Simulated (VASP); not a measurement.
# A VASP study of TaS2 (PBEsol): structure first, properties next

Aim: relax TaS2 with PBEsol, compute its properties on that cell and hold them against experiment. The steps: relaxing cell and atoms (PBEsol), single point with fields (PBEsol), bands along the symmetry lines (PBEsol), density of states (PBEsol), volume scan with PBEsol and fit for PBEsol. The start is a cell from a database of measured crystal structures.

Main program and level: VASP 6.6.1; PBEsol; plane waves and PAW (Ta_pv, S).

**What experiment says.**

For TaS2, 1T, CdI2-type (powder of CVT-grown material, x = 0, 300 K), “New Superconductivity in Layered 1T-TaS2-xSex Single Crystals Fabricated by Chemical Vapor Transport” (2013, arxiv:1303.6715) gives, by powder XRD, Rietveld: lattice constant a (a, undistorted subcell) 3.3672 ± 0.0006 Å [average subcell at room temperature, where the crystal is in a charge-density-wave state]; lattice constant c (c, undistorted subcell) 5.902 ± 0.0009 Å [average subcell at room temperature, where the crystal is in a charge-density-wave state].

**1. The structure**

Before any relaxation, the start is as follows. It takes space group P-3m1 (No. 164, trigonal). The conventional cell has a = 3.350 Å, b = 3.350 Å, c = 5.860 Å, α = 90.00°, β = 90.00°, γ = 120.00°. Nearest to Ta lie 6 S at 2.43 Å. S has 3 Ta at 2.43 Å nearest. Farther neighbours and most contacts between anions are not listed.

**2. Relaxing cell and atoms (PBEsol)**

Properties are meant for the cell that this level of theory prefers, so cell and atoms are relaxed first (ISIF = 3) until forces and stress are small; EDIFFG sets the threshold. PBEsol restores the gradient expansion of exchange and is tuned for the cells of solids.

The input, INCAR:

```
SYSTEM = TaS2
PREC = Accurate
ENCUT = 400
EDIFF = 1E-06
NELM = 100
ISMEAR = 0
SIGMA = 0.05
LREAL = .FALSE.
ALGO = Normal
GGA = PS
NBANDS = 17
LASPH = .TRUE.
LORBIT = 11
LWAVE = .FALSE.
LCHARG = .FALSE.
KPAR = 2
IBRION = 2
NSW = 60
ISIF = 3
EDIFFG = -0.01
```

The input, POSCAR:

```
TaS2
1.0
    3.3500000000      0.0000000000      0.0000000000
   -1.6750000000      2.9011851027      0.0000000000
    0.0000000000      0.0000000000      5.8600000000
Ta S
1 2
Direct
    0.0000000000      0.0000000000      0.0000000000
    0.3333333333      0.6666666667      0.2500000000
    0.6666666667      0.3333333333      0.7500000000
```

The input, KPOINTS:

```
Automatic mesh
0
Gamma
9 9 5
0 0 0
```

PAW data sets: Ta_pv and S (PBE family, release 64).

Launch:

```bash
$ mpirun -np 2 vasp_std
```

Log:

```text
[banner, memory and clock lines left out]
running    2 mpi-ranks, on    1 nodes
 distrk:  each k-point on    1 cores,    2 groups
 distr:  one band on    1 cores,    1 groups

 POSCAR found type information on POSCAR TaS
 POSCAR found :  2 types and       3 ions
|                                                                             |
|               ----> ADVICE to this user running VASP <----                  |
|                                                                             |
|     You enforced a specific xc type in the INCAR file but a different       |
|     [... a line on the potential file left out ...]
|     I HOPE YOU KNOW WHAT YOU ARE DOING!                                     |
|                                                                             |

 LDA part: xc-table for (Slater+PW92), standard interpolation
 POSCAR, INCAR and KPOINTS ok, starting setup
 FFT: planning ... GRIDC
 FFT: planning ... GRID_SOFT
 FFT: planning ... GRID
 WAVECAR not read
 entering main loop
       N       E                     dE             d eps       ncg     rms          rms(c)
DAV:   1     0.124483378992E+03    0.12448E+03   -0.10098E+04  1716   0.996E+02
DAV:   2    -0.208562894092E+02   -0.14534E+03   -0.14328E+03  2194   0.267E+02
DAV:   3    -0.258944643590E+02   -0.50382E+01   -0.50118E+01  2218   0.494E+01
DAV:   4    -0.259486415749E+02   -0.54177E-01   -0.54146E-01  2320   0.559E+00
DAV:   5    -0.259495435237E+02   -0.90195E-03   -0.90187E-03  2230   0.685E-01    0.211E+01
DAV:   6    -0.246326112410E+02    0.13169E+01   -0.52559E+00  1985   0.146E+01    0.108E+01
DAV:   7    -0.245177060944E+02    0.11491E+00   -0.65100E-01  1997   0.481E+00    0.424E+00
DAV:   8    -0.245049540411E+02    0.12752E-01   -0.12874E-01  2268   0.230E+00    0.104E+00
DAV:   9    -0.245020453984E+02    0.29086E-02   -0.76877E-03  2140   0.635E-01    0.383E-01
DAV:  10    -0.245018258527E+02    0.21955E-03   -0.26661E-03  2054   0.322E-01    0.714E-02
DAV:  11    -0.245018447867E+02   -0.18934E-04   -0.24836E-04  1999   0.952E-02    0.288E-02
DAV:  12    -0.245018552369E+02   -0.10450E-04   -0.33185E-05  2209   0.419E-02    0.117E-02
DAV:  13    -0.245018549860E+02    0.25089E-06   -0.10519E-05  2084   0.222E-02    0.571E-03
DAV:  14    -0.245018550592E+02   -0.73270E-07   -0.87907E-07  1118   0.684E-03
   1 F= -.24501855E+02 E0= -.24500236E+02  d E =-.245019E+02
 curvature:   0.00 expect dE= 0.000E+00 dE for cont linesearch  0.000E+00
 trial: gam= 0.00000 g(F)=  0.103E+00 g(S)=  0.171E+00 ort = 0.000E+00 (trialstep = 0.100E+01)
 search vector abs. value=  0.273E+00
 bond charge predicted
       N       E                     dE             d eps       ncg     rms          rms(c)
DAV:   1    -0.251049286088E+02   -0.60307E+00   -0.24281E+01  2010   0.455E+01    0.739E+00
DAV:   2    -0.245879515323E+02    0.51698E+00   -0.26266E+00  1997   0.109E+01    0.372E+00
DAV:   3    -0.244622689583E+02    0.12568E+00   -0.52372E-01  1875   0.384E+00    0.150E+00
DAV:   4    -0.244300916324E+02    0.32177E-01   -0.11966E-01  2079   0.241E+00    0.618E-01
DAV:   5    -0.244293420753E+02    0.74956E-03   -0.84594E-03  2267   0.598E-01    0.339E-01
DAV:   6    -0.244293177946E+02    0.24281E-04   -0.68745E-04  2169   0.178E-01    0.898E-02
DAV:   7    -0.244292547715E+02    0.63023E-04   -0.40445E-04  2065   0.120E-01    0.422E-02
DAV:   8    -0.244292586787E+02   -0.39072E-05   -0.20803E-05  2197   0.306E-02    0.286E-02
DAV:   9    -0.244292583208E+02    0.35787E-06   -0.71403E-06  2040   0.134E-02
   2 F= -.24429258E+02 E0= -.24427725E+02  d E =0.725967E-01
[... from here on, the cycles between the ionic steps are left out ...]
   3 F= -.24554466E+02 E0= -.24553163E+02  d E =-.526106E-01
   4 F= -.24554509E+02 E0= -.24553208E+02  d E =-.526537E-01
   5 F= -.24569805E+02 E0= -.24568383E+02  d E =-.152959E-01
   6 F= -.24570499E+02 E0= -.24569048E+02  d E =-.159900E-01
   7 F= -.24570496E+02 E0= -.24569044E+02  d E =-.159873E-01
   8 F= -.24570522E+02 E0= -.24569083E+02  d E =-.260457E-04
   9 F= -.24570617E+02 E0= -.24569171E+02  d E =-.120573E-03
  10 F= -.24570778E+02 E0= -.24569337E+02  d E =-.161553E-03
  11 F= -.24571093E+02 E0= -.24569667E+02  d E =-.476752E-03
  12 F= -.24570921E+02 E0= -.24569533E+02  d E =-.304168E-03
  13 F= -.24571152E+02 E0= -.24569742E+02  d E =-.535783E-03
  14 F= -.24571265E+02 E0= -.24569853E+02  d E =-.112893E-03
  15 F= -.24571485E+02 E0= -.24570067E+02  d E =-.332386E-03
  16 F= -.24571372E+02 E0= -.24569948E+02  d E =-.219679E-03
  17 F= -.24571530E+02 E0= -.24570110E+02  d E =-.377664E-03
  18 F= -.24571702E+02 E0= -.24570281E+02  d E =-.171881E-03
  19 F= -.24571758E+02 E0= -.24570337E+02  d E =-.227575E-03
  20 F= -.24571719E+02 E0= -.24570298E+02  d E =-.188436E-03
  21 F= -.24571769E+02 E0= -.24570348E+02  d E =-.238463E-03
 curvature:  -0.31 expect dE=-0.688E-05 dE for cont linesearch -0.172E-05
 ZBRENT: interpolating
 opt :   0.5202  next Energy=   -24.571773 (dE=-0.243E-03)
 bond charge predicted
       N       E                     dE             d eps       ncg     rms          rms(c)
DAV:   1    -0.245717919179E+02   -0.22677E-04   -0.11221E-03  1731   0.280E-01    0.366E-02
DAV:   2    -0.245717719461E+02    0.19972E-04   -0.79596E-05  1766   0.658E-02    0.192E-02
DAV:   3    -0.245717671425E+02    0.48036E-05   -0.10527E-05  2176   0.195E-02    0.573E-03
DAV:   4    -0.245717658774E+02    0.12652E-05   -0.33931E-06  1866   0.139E-02    0.439E-03
DAV:   5    -0.245717656366E+02    0.24074E-06   -0.13011E-07   881   0.302E-03
  22 F= -.24571766E+02 E0= -.24570345E+02  d E =-.235533E-03
 curvature:  -0.75 expect dE=-0.562E-05 dE for cont linesearch -0.285E-06
 trial: gam=-0.05544 g(F)=  0.104E-07 g(S)=  0.747E-05 ort = 0.398E-04 (trialstep = 0.322E+00)
 search vector abs. value=  0.159E-04
 reached required accuracy - stopping structural energy minimisation
```

Run time: 82 s. Hardware: 2 MPI ranks of Intel Xeon 6975P-C (Granite Rapids), shared host; peak memory 0.35 GiB.

Lines that name or quote the potential files are left out of all logs, and their timing lines are given in words.

From OUTCAR (step 2):

```text
ion  position               nearest neighbor table
   1  0.000  0.000  0.000-   2 2.43   3 2.43   3 2.43   2 2.43   3 2.43   2 2.43
   2  0.333  0.667  0.250-   1 2.43   1 2.43   1 2.43
   3  0.667  0.333  0.750-   1 2.43   1 2.43   1 2.43

  LATTYP: Found a hexagonal cell.
 ALAT       =     3.3500000000
 C/A-ratio  =     1.7492537313

 Subroutine GETGRP returns: Found 12 space group operations
 (whereof 12 operations were pure point group operations)

The static configuration has the point symmetry D_3d.

 Found     50 irreducible k-points:

   k-points           NKPTS =     50   k-points in BZ     NKDIM =     50   number of bands    NBANDS=     17

   dimension x,y,z NGX =    24 NGY =   24 NGZ =   40
   dimension x,y,z NGXF=    48 NGYF=   48 NGZF=   80

   ENCUT  =  400.0 eV  29.40 Ry    5.42 a.u.   5.46  5.46  9.56*2*pi/ulx,y,z

   NELECT =      23.0000    total number of electrons

 k-points in reciprocal lattice and weights: Automatic mesh
   0.00000000  0.00000000  0.00000000       0.002
   0.11111111  0.00000000  0.00000000       0.015
   0.22222222  0.00000000  0.00000000       0.015
   0.33333333  0.00000000  0.00000000       0.015
   0.44444444  0.00000000  0.00000000       0.015
   0.11111111  0.11111111  0.00000000       0.015
   0.22222222  0.11111111  0.00000000       0.030
   0.33333333  0.11111111  0.00000000       0.030
   0.44444444  0.11111111  0.00000000       0.015
[...]
-0.22222222 -0.44444444  0.40000000       0.030
   0.33333333  0.33333333  0.40000000       0.010

 average (electrostatic) potential at core
       1 -37.7080       2 -86.2851       3 -86.2851

 E-fermi :   5.5250

 k-point     1 :       0.0000    0.0000    0.0000
  band No.  band energies     occupation
    ...
      8       1.8084      2.00000
      9       4.2951      2.00000
     10       5.0610      2.00000
     11       5.0610      2.00000
     12       5.5079      1.37256
     13       5.7766      0.00000
     14       5.7766      0.00000
     15       9.4457      0.00000
     16       9.4457      0.00000
     17      10.9692      0.00000

 k-point     2 :       0.1111    0.0000    0.0000
  band No.  band energies     occupation
    ...
      8       1.9022      2.00000
      9       3.7272      2.00000
     10       4.3873      2.00000
     11       4.3894      2.00000
     12       5.4816      1.78051
     13       6.2409      0.00000
     14       6.4495      0.00000
     15       9.2011      0.00000
     16       9.4731      0.00000
     17      11.7181      0.00000

 k-point     3 :       0.2222    0.0000    0.0000
  band No.  band energies     occupation
    ...
      8       1.8428      2.00000
      9       2.0479      2.00000
     10       3.7425      2.00000
     11       3.9641      2.00000
     12       5.1323      2.00000
     13       6.8269      0.00000
     14       7.1249      0.00000
     15       9.6774      0.00000
     16       9.7643      0.00000
     17      12.7126      0.00000

  Total       -0.0137521     -0.0137521      0.0093056      0.0000000      0.0000000     -0.0000000
  in kB       -0.3888218     -0.3888218      0.2631040      0.0000000      0.0000000     -0.0000000
  external PRESSURE =      -0.1715132 kB  Pullay stress =       0.0000000 kB

  energy-cutoff  :      400.00
  volume of cell :       56.67
      direct lattice vectors                 reciprocal lattice vectors
     3.320082313  0.000000000  0.000000000     0.301197352  0.173896372  0.000000000
    -1.660041156  2.875275626  0.000000000    -0.000000000  0.347792744  0.000000000
     0.000000000 -0.000000000  5.936099889    -0.000000000 -0.000000000  0.168460777

 POSITION                                       TOTAL-FORCE (eV/Angst)
 -----------------------------------------------------------------------------------
      0.00000      0.00000      0.00000        -0.000000     -0.000000      0.000000
     -0.00000      1.91685      1.54089         0.000000     -0.000000      0.000328
      1.66004      0.95843      4.39521        -0.000000      0.000000     -0.000328
 -----------------------------------------------------------------------------------
    total drift:                                0.000000     -0.000000     -0.000000

  FREE ENERGIE OF THE ION-ELECTRON SYSTEM (eV)
  ---------------------------------------------------
  free  energy   TOTEN  =       -24.5717656366 eV

  energy  without entropy=      -24.5689234227  energy(sigma->0) =      -24.57034453

 reached required accuracy - stopping structural energy minimisation

 total charge
# of ion       s       p       d       tot
------------------------------------------
    1        0.307   6.224   2.309   8.840
    2        1.350   2.357   0.000   3.707
    3        1.350   2.357   0.000   3.707
--------------------------------------------------
tot          3.007  10.937   2.309  16.254

[... 3 further parts left out ...]
```

CONTCAR:

```
TaS2
   1.00000000000000
     3.3200823127615329    0.0000000000000000    0.0000000000000000
    -1.6600411563807664    2.8752756255284053    0.0000000000000000
     0.0000000000000000   -0.0000000000000003    5.9360998894002490
  Ta              S
     1     2
Direct
     0.0000000000000000    0.0000000000000000    0.0000000000000000
     0.3333333332999970    0.6666666667000030    0.2595803479835203
     0.6666666667000030    0.3333333332999970    0.7404196520164801
```

This run has no spin polarisation. Its electron count is odd, so without a moment it is a metal by construction. The k-mesh is coarse for a metal. The bonds form layers, held to each other by dispersion, which PBEsol lacks, so the spacing between them is unreliable. The PAW data sets were made with PBE, which is usual practice but a small mismatch for other functionals. The run keeps the 12 symmetry operations of its start, so it cannot find a distortion of lower symmetry.

Step by step:

```csv
step,energy less that of the first step (eV),largest force (eV/Å),pressure (GPa),volume (Å³)
1,0.0000,1.0308,4.56,56.95
2,0.0726,1.1446,-9.17,61.51
3,-0.0526,0.1058,-1.52,58.69
4,-0.0527,0.1296,-1.38,58.64
5,-0.0679,0.0243,-0.50,57.83
6,-0.0686,0.0000,-0.26,57.62
7,-0.0686,0.0022,-0.24,57.60
8,-0.0687,0.0752,0.31,57.38
9,-0.0688,0.0387,0.06,57.48
10,-0.0689,0.0399,0.03,57.44
11,-0.0692,0.0454,-0.04,57.30
12,-0.0691,0.0561,-0.11,57.03
13,-0.0693,0.0508,-0.03,57.19
14,-0.0694,0.0386,-0.11,57.15
15,-0.0696,0.0045,-0.27,57.03
16,-0.0695,0.0633,-0.54,56.80
17,-0.0697,0.0213,-0.34,56.94
18,-0.0698,0.0101,-0.19,56.80
19,-0.0699,0.0025,-0.07,56.70
20,-0.0699,0.0130,0.17,56.50
21,-0.0699,0.0027,0.05,56.64
22,-0.0699,0.0003,-0.02,56.67
```

```csv
"conventional cell, symmetrised",before,after,change
a (Å),3.350,3.320,-0.9 %
b (Å),3.350,3.320,-0.9 %
c (Å),5.860,5.936,+1.3 %
volume (Å³/atom),18.98,18.89,-0.5 %
```

The atoms that moved most (Å, as changes of fractional coordinates times the final cell):

```csv
atom,dx,dy,dz,length
S2,0.000,0.000,0.057,0.057
S3,0.000,0.000,-0.057,0.057
```

Final coordinates:

```cif
data_structure
_symmetry_space_group_name_H-M 'P 1'
_symmetry_Int_Tables_number 1
_cell_length_a 3.3201
_cell_length_b 3.3201
_cell_length_c 5.9361
_cell_angle_alpha 90.000
_cell_angle_beta 90.000
_cell_angle_gamma 120.000
_cell_volume 56.67
loop_
_atom_site_label
_atom_site_type_symbol
_atom_site_fract_x
_atom_site_fract_y
_atom_site_fract_z
_atom_site_occupancy
Ta1 Ta 0.00000 0.00000 0.00000 1
S2 S 0.33333 0.66667 0.25958 1
S3 S 0.66667 0.33333 0.74042 1
```

This step gave:

| Item | Value |
| --- | --- |
| electrons | 23 |
| bands | 17 |
| irreducible k-points | 50 |
| symmetry operations | 12 |
| free energy (TOTEN) | -24.57 eV |
| energy at zero smearing | -24.57 eV |
| Fermi energy | 5.525 eV |
| pressure | -0.01715 GPa |
| metallic | yes |
| SCF cycles over all ionic steps | 146 |

It ends with forces under 0.001 eV/Å and a pressure of -0.02 GPa. The volume lies -0.5 % from that of the database's start, which holds the thermal and zero-point expansion of its experiment.

(Part 1 of 4 ends here.)

[Lines on the potential files, build, host, timing and source positions are cut from VASP's logs without a mark.]

[Logs are printed without paths, hosts, clocks, repeated set-up lines and the standing remarks that a program may print on its own settings, such as how far it seeks lower states.]

[Hosts, paths, dates, database ids (printed as entryN), source tags and the programs' standing remarks are cut or masked in the printed files.]

[A measured line is paired with the nearest computed mode of its activity, which favours agreement.]

[In band tables of VASP the shares of atoms and orbitals are scaled to a sum of 1 inside the atoms' spheres.]
